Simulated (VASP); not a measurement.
# MnNCl3 (I4/mcm) in VASP: single point with PBEsol

Aim: the single point of MnNCl3 with PBEsol.

Program: VASP 6.6.1. These are calculated values, not measurements. Logs are shortened: lines on timing, memory, paths and dates and some standing lists are left out, and cuts for length are marked.

## 1. The cell of the first run

It takes space group I4/mcm (No. 140, tetragonal). The conventional cell has a = 6.417 Å, b = 6.417 Å, c = 9.420 Å, α = 90.00°, β = 90.00°, γ = 90.00°. Within 3.1 Å of Mn (site symmetry 4/m) lie 6 Cl at 2.33 to 2.36 Å. N (site symmetry -42m) has 12 Cl at 2.92 to 3.67 Å within 3.8 Å. Cl (site symmetry 422) has 2 Mn at 2.36 Å and 4 N at 3.21 Å and 8 Cl at 3.32 Å within 3.4 Å. Cl (site symmetry m2m) has 2 Mn at 2.33 Å and 2 N at 2.92 Å within 3.1 Å.

## 2. Single point, PBEsol, collinear spin, ferrimagnetic start

File INCAR:

```
  PREC = Accurate
  ENCUT = 520
  EDIFF = 1E-6
  ISMEAR = 0
  SIGMA = 0.15
  LREAL = F
  LASPH = T
  NELM = 150
  ALGO = Normal
  ISIF = 2
  LWAVE = F
  LCHARG = T
  ISPIN = 2
  MAGMOM = 3.78 3.78 -2.83 -2.83 0 0 0 0 0 0
  LORBIT = 11
  LMAXMIX = 4
  GGA = PS
  LVHAR = T
  NBANDS = 54
  KPAR = 4
```

File KPOINTS:

```
regular mesh
0
Gamma
  8 8 8
```

File POSCAR:

```
MnNCl3
1.0
   -3.2087461330      3.2087461330      4.7100336513
    3.2087461330     -3.2087461330      4.7100336513
    3.2087461330      3.2087461330     -4.7100336513
Mn N Cl
2 2 6
Direct
    0.0000000000      0.0000000000      0.0000000000
    0.5000000000      0.5000000000      0.0000000000
    0.7500000000      0.2500000000      0.5000000000
    0.2500000000      0.7500000000      0.5000000000
    0.7500000000      0.7500000000      0.0000000000
    0.2500000000      0.2500000000      0.0000000000
    0.3101300569      0.1898699431      0.5000000000
    0.6898699431      0.8101300569      0.5000000000
    0.8101300569      0.3101300569      0.1202601137
    0.1898699431      0.6898699431      0.8797398862
```

Potentials or basis: VASP PAW PBE potentials, release 64 (Mn_pv, N, Cl).

The run is started by

```
$ cat potpaw_PBE.64/Mn_pv/POTCAR potpaw_PBE.64/N/POTCAR potpaw_PBE.64/Cl/POTCAR > POTCAR
$ mpirun -np 4 vasp_std > vasp.out
```

OUTCAR:

```text
PREC = Accurate
   ENCUT = 520
   EDIFF = 1E-6
   ISMEAR = 0
   LREAL = F
   LASPH = T
   NELM = 150
   ISIF = 2
   ISPIN = 2
   LORBIT = 11
   GGA = PS

 ion  position               nearest neighbor table
   1  0.000  0.000  0.000-   9 2.33   7 2.33  10 2.33   8 2.33   5 2.36   6 2.36
   2  0.500  0.500  0.000-   9 2.33   8 2.33  10 2.33   7 2.33   5 2.36   6 2.36
   3  0.750  0.250  0.500-
   4  0.250  0.750  0.500-
   5  0.750  0.750  0.000-   1 2.36   2 2.36
   6  0.250  0.250  0.000-   1 2.36   2 2.36
   7  0.310  0.190  0.500-   2 2.33   1 2.33
   8  0.690  0.810  0.500-   1 2.33   2 2.33
   9  0.810  0.310  0.120-   1 2.33   2 2.33
  10  0.190  0.690  0.880-   1 2.33   2 2.33

  LATTYP: Found a body centered tetragonal cell.
 ALAT       =     6.4174922660
 C/A-ratio  =     1.4678735731

  Lattice vectors:

 A1 = (  -3.2087461330,   3.2087461330,   4.7100336513)
 A2 = (   3.2087461330,  -3.2087461330,   4.7100336513)
 A3 = (   3.2087461330,   3.2087461330,  -4.7100336513)

Analysis of symmetry for initial positions (statically):
=====================================================================
 Subroutine PRICEL returns:
 Original cell was already a primitive cell.

 Routine SETGRP: Setting up the symmetry group for a
 body centered tetragonal supercell.

 Subroutine GETGRP returns: Found 16 space group operations
 (whereof  8 operations were pure point group operations)
 out of a pool of 16 trial point group operations.

The static configuration has the point symmetry C_4h.
 The point group associated with its full space group is D_4h.

Analysis of symmetry for dynamics (positions and initial velocities):
=====================================================================
 Subroutine PRICEL returns:
 Original cell was already a primitive cell.

 Routine SETGRP: Setting up the symmetry group for a
 body centered tetragonal supercell.

 Subroutine GETGRP returns: Found 16 space group operations
 (whereof  8 operations were pure point group operations)
 out of a pool of 16 trial point group operations.

The dynamic configuration has the point symmetry C_4h.
 The point group associated with its full space group is D_4h.

Analysis of structural, dynamic, and magnetic symmetry:
=====================================================================
 Subroutine PRICEL returns:
 Original cell was already a primitive cell.

 Routine SETGRP: Setting up the symmetry group for a
 body centered tetragonal supercell.

 Subroutine GETGRP returns: Found 16 space group operations
 (whereof  8 operations were pure point group operations)
 out of a pool of 16 trial point group operations.

The overall configuration has the point symmetry C_4h.
 The point group associated with its full space group is D_4h.

 Subroutine INISYM returns: Found 16 space group operations
 (whereof  8 operations are pure point group operations),
 and found     1 'primitive' translations

----------------------------------------------------------------------------------------

                                     Primitive cell

  volume of cell :     193.9790

  direct lattice vectors                    reciprocal lattice vectors
    -3.208746133  3.208746133  4.710033651     0.000000000  0.155824107  0.106156354
     3.208746133 -3.208746133  4.710033651     0.155824107  0.000000000  0.106156354
     3.208746133  3.208746133 -4.710033651     0.155824107  0.155824107  0.000000000

  length of vectors
     6.540376173  6.540376173  6.540376173     0.188547935  0.188547935  0.220368565

  position of ions in fractional coordinates (direct lattice)
     0.000000000  0.000000000  0.000000000
     0.500000000  0.500000000  0.000000000
     0.750000000  0.250000000  0.500000000
     0.250000000  0.750000000  0.500000000
     0.750000000  0.750000000  0.000000000
     0.250000000  0.250000000  0.000000000
     0.310130057  0.189869943  0.500000000
     0.689869943  0.810130057  0.500000000
     0.810130057  0.310130057  0.120260114
     0.189869943  0.689869943  0.879739886

  ion indices of the primitive-cell ions
   primitive index   ion index
[... 72 lines left out ...]
 SYSTEM =  unknown system
   PREC   = accura    normal or accurate (medium, high low for compatibility)
   ISTART =      0    job   : 0-new  1-cont  2-samecut
   ICHARG =      2    charge: 1-file 2-atom 10-const
   ISPIN  =      2    spin polarized calculation?
   LNONCOLLINEAR =      F non collinear calculations
   LSORBIT =      F    spin-orbit coupling
   LASPH  =      T    aspherical Exc in radial PAW
   ENCUT  =  520.0 eV  38.22 Ry    6.18 a.u.  12.16 12.16 12.16*2*pi/ulx,y,z
   NELM   =    150;   NELMIN=  2; NELMDL= -5     # of ELM steps
   EDIFF  = 0.1E-05   stopping-criterion for ELM
   LREAL  =      F    real-space projection
   EDIFFG = 0.1E-04   stopping-criterion for IOM
   NSW    =      0    number of steps for IOM
   IBRION =     -1    ionic relax: 0-MD 1-quasi-New 2-CG
   NFREE  =      0    steps in history (QN), initial steepest desc. (CG)
   ISIF   =      2    stress and relaxation
   ISYM   =      2    0-nonsym 1-usesym 2-fastsym
   POTIM  = 0.5000    time-step for ionic-motion
   TEBEG  =    0.0;   TEEND  =   0.0 temperature during run
   PSTRESS=    0.0 pullay stress
   NELECT =      78.0000    total number of electrons
   NUPDOWN=      -1.0000    fix difference up-down
   EMIN   =  10.00;   EMAX   =-10.00  energy-range for DOS
   EFERMI =   0.00;   METHOD = LEGACY
   ISMEAR =     0;   SIGMA  =   0.15  broadening in eV -4-tet -1-fermi 0-gaus
   EFERMI_NEDOS =   21; number of points for ismear=-14 and -15
   IALGO  =     38    algorithm
   IMIX   =      4    mixing-type and parameters
     AMIX     =   0.40;   BMIX     =  1.00
     AMIX_MAG =   1.60;   BMIX_MAG =  1.00
  volume/ion in A,a.u.               =      19.40       130.90
  Fermi-wavevector in a.u.,A,eV,Ry     =   1.208337  2.283426 19.865576  1.460079
  Thomas-Fermi vector in A             =   2.343948
   LORBIT       =     11    0 simple, 1 ext, 2 COOP (PROOUT), +10 PAW based schemes
   GGA     = PS    functional components
   LHFCALC =     F    Hartree Fock is set to
   AEXX    =    0.0000 exact exchange contribution
   IVDW    =     0    specifies the selected vdW correction
   LEPSILON=     F    determine dielectric tensor
   LRPA    =     F    only Hartree local field effects (RPA)
 spin polarized calculation
 Gauss-broadening in eV      SIGMA  =   0.15
  energy-cutoff  :      520.00
  volume of cell :      193.98
 maximum number of plane-waves:      5252
 NGX is ok and might be reduce to    50
   NGX = 25   NGY = 25   NGZ = 25

 number of electron      78.0000029 magnetization       2.0345029

 Free energy of the ion-electron system (eV)
  ---------------------------------------------------
  ext. energy  EPLUGINS =         0.00000000
  ---------------------------------------------------
  free energy    TOTEN  =       -44.38428507 eV

  energy without entropy =      -44.36129454  energy(sigma->0) =      -44.37278980

 E-fermi :   1.9856     XC(G=0):  -9.5867

 val. band max:        1.9692032429   @ k =   0.5000   0.5000   0.0000
 cond. band min:       1.9929300225   @ k =  -0.3750  -0.3750   0.3750
 fundamental gap:      0.0237267796
 Fermi energy:         1.9855619268

 spin component 1

 k-point     1 :       0.0000    0.0000    0.0000
  band No.  band energies     occupation
      1     -48.2273      1.00000
      2     -48.2273      1.00000
      3     -48.2267      1.00000
      4     -48.2267      1.00000
      5     -48.1962      1.00000
      6     -48.1958      1.00000
[... 1285 lines left out ...]
     50       8.6131      0.00000
     51      11.0785      0.00000

 [... further k-points ...]

 spin component 2

 k-point     1 :       0.0000    0.0000    0.0000
  band No.  band energies     occupation
      1     -44.3729      1.00000
      2     -44.3729      1.00000
      3     -44.3720      1.00000
      4     -44.3720      1.00000
      5     -44.3393      1.00000
      6     -44.3386      1.00000
[... 1285 lines left out ...]
     50       9.4727      0.00000
     51      11.1281      0.00000

 [... further k-points ...]

 [bands above 51 left out]

------------------------ aborting loop because EDIFF is reached ----------------------------------------

  FORCE on cell =-STRESS in cart. coord.  units (eV):
  Direction    XX          YY          ZZ          XY          YZ          ZX
  --------------------------------------------------------------------------------------
  -------------------------------------------------------------------------------------
  Total       -0.0366103     -0.0366103     -0.0330269      0.0000000     -0.0000000      0.0000000
  in kB       -0.3023840     -0.3023840     -0.2727866      0.0000000     -0.0000000      0.0000000
  external PRESSURE =      -0.2925182 kB  Pullay stress =       0.0000000 kB

 VOLUME and BASIS-vectors are now :
 -----------------------------------------------------------------------------
  energy-cutoff  :      520.00
  volume of cell :      193.98
      direct lattice vectors                 reciprocal lattice vectors
    -3.208746133  3.208746133  4.710033651     0.000000000  0.155824107  0.106156354
     3.208746133 -3.208746133  4.710033651     0.155824107  0.000000000  0.106156354
     3.208746133  3.208746133 -4.710033651     0.155824107  0.155824107  0.000000000

 POSITION                                       TOTAL-FORCE (eV/Angst)
 -----------------------------------------------------------------------------------
      0.00000      0.00000      0.00000         0.000000     -0.000000      0.000000
      0.00000      0.00000      4.71003         0.000000     -0.000000      0.000000
      0.00000      3.20875      2.35502         0.000000     -0.000000      0.000000
      3.20875      0.00000      2.35502         0.000000     -0.000000      0.000000
      0.00000      0.00000      7.06505         0.000000     -0.000000      0.000000
      0.00000      0.00000      2.35502         0.000000     -0.000000      0.000000
      1.21849      1.99026      0.00000        -0.000582      0.000582     -0.000000
      1.99026      1.21849      4.71003         0.000582     -0.000582      0.000000
     -1.21849      1.99026      4.71003         0.000582      0.000582      0.000000
      4.42724      1.21849      0.00000        -0.000582     -0.000582     -0.000000
 -----------------------------------------------------------------------------------
    total drift:                                0.000000      0.000000     -0.000001

  FREE ENERGIE OF THE ION-ELECTRON SYSTEM (eV)
  ---------------------------------------------------
  free  energy   TOTEN  =       -44.3842850668 eV

  energy  without entropy=      -44.3612945414  energy(sigma->0) =      -44.37278980

 total charge

# of ion       s       p       d       tot
------------------------------------------
    1        0.256   6.252   4.902  11.410
    2        0.256   6.252   4.902  11.410
    3        1.364   1.914   0.000   3.279
    4        1.364   1.914   0.000   3.279
    5        1.591   3.480   0.000   5.072
    6        1.591   3.480   0.000   5.072
    7        1.595   3.473   0.000   5.068
    8        1.595   3.473   0.000   5.068
    9        1.595   3.473   0.000   5.068
   10        1.595   3.473   0.000   5.068
--------------------------------------------------
tot         12.803  37.184   9.804  59.791

 magnetization (x)

# of ion       s       p       d       tot
------------------------------------------
    1        0.028   0.028   3.536   3.593
    2        0.028   0.028   3.536   3.593
    3       -0.034  -1.816   0.000  -1.851
    4       -0.034  -1.816   0.000  -1.851
    5        0.007  -0.001   0.000   0.006
    6        0.007  -0.001   0.000   0.006
    7        0.004  -0.010   0.000  -0.006
    8        0.004  -0.010   0.000  -0.006
    9        0.004  -0.010   0.000  -0.006
   10        0.004  -0.010   0.000  -0.006
--------------------------------------------------
tot          0.017  -3.618   7.073   3.472
```

Wall time 5.3 min (4 MPI ranks of Intel Xeon 6975P-C (Granite Rapids), shared host); peak memory 0.98 GiB.

Results:

```yaml
Free_energy: -44.3843 eV
Pressure: 0.0 GPa
Band_gap_on_the_k_mesh: zero (filled and empty bands overlap)
Net_moment: 2.03 μB per cell
Site_moments: Mn +3.59; N -1.85; Cl +0.01, -0.01 (each value once) μB
Valence_electrons_inside_the_program's_atomic_spheres: Mn 11.41; N 3.28; Cl 5.07
```

Levels at points of the mesh, in eV from the Fermi level:
Spin up:
```csv
k point,band 38,band 39,band 40,band 41,band 42,band 43
"(0.00, 0.00, 0.00)",-1.21,-0.70,-0.70,1.54,1.65,3.19
"(0.50, 0.00, 0.00)",-1.16,0.03,0.03,0.15,0.15,2.67
"(0.50, 0.50, 0.00)",-0.96,-0.75,-0.39,-0.02,1.56,2.42
"(0.50, 0.50, 0.50)",-1.08,-0.94,-0.94,0.07,1.54,2.71
```
Spin down:
| k point | band 35 | band 36 | band 37 | band 38 | band 39 | band 40 | band 41 | band 42 |
| --- | --- | --- | --- | --- | --- | --- | --- | --- |
| (0.00, 0.00, 0.00) | -0.56 | -0.35 | -0.35 | -0.04 | 0.65 | 0.70 | 0.70 | 0.92 |
| (0.50, 0.00, 0.00) | -0.60 | -0.60 | -0.28 | -0.28 | 1.34 | 1.34 | 1.41 | 1.41 |
| (0.50, 0.50, 0.00) | -0.75 | -0.47 | -0.40 | -0.31 | 0.65 | 0.95 | 1.16 | 1.58 |
| (0.50, 0.50, 0.50) | -0.53 | -0.34 | -0.31 | -0.31 | 0.66 | 0.90 | 1.37 | 1.49 |

Caveat: the PAW data sets were made with another functional, which shifts forces and pressure a little; semilocal functionals often make such compounds metallic where correlation or magnetic order opens a gap, which also shifts bond lengths.

The gap in the log of VASP goes by the Fermi energy; the results here count the filled bands.